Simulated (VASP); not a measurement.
Here is a VASP 6.6.1 calculation.

The input INCAR:

```
  ALGO = Normal
  EDIFF = 1E-6
  ENCUT = 520
  GGA = CA
  ISIF = 2
  ISMEAR = 0
  LASPH = True
  LCHARG = False
  LREAL = False
  LWAVE = False
  NBANDS = 8
  NELM = 100
  PREC = Accurate
  SIGMA = 0.15
```

The input KPOINTS:

```
k-points
0
Gamma
  26 26 26
```

Contents of POSCAR:

```
Si
1.0
   -1.4906776059      1.4906776059      1.5726956183
    1.4906776059     -1.4906776059      1.5726956183
    1.4906776059      1.4906776059     -1.5726956183
Si
1
Direct
    0.0000000000      0.0000000000      0.0000000000
```

Potentials or basis: VASP PAW LDA potentials, release 64 (Si).

Launch:

```bash
$ cat potpaw_LDA.64/Si/POTCAR > POTCAR
$ mpirun -np 1 vasp_std > vasp.out
```

Task: Predict the pressure.

Result: 0.9 GPa.

Task: Predict the band gap on the k mesh.

Result: Zero (bands 2 and 3 overlap by 15.59 eV).

Stress tensor (GPa, compression positive):
```
0.17 0.00 0.00
0.00 0.17 0.00
0.00 0.00 2.22
```

The LDA single point behind this needed 2.4 min (wall time) on one MPI rank of AMD EPYC 7R43 (Zen 3). The host was shared with other jobs, which can slow a run.
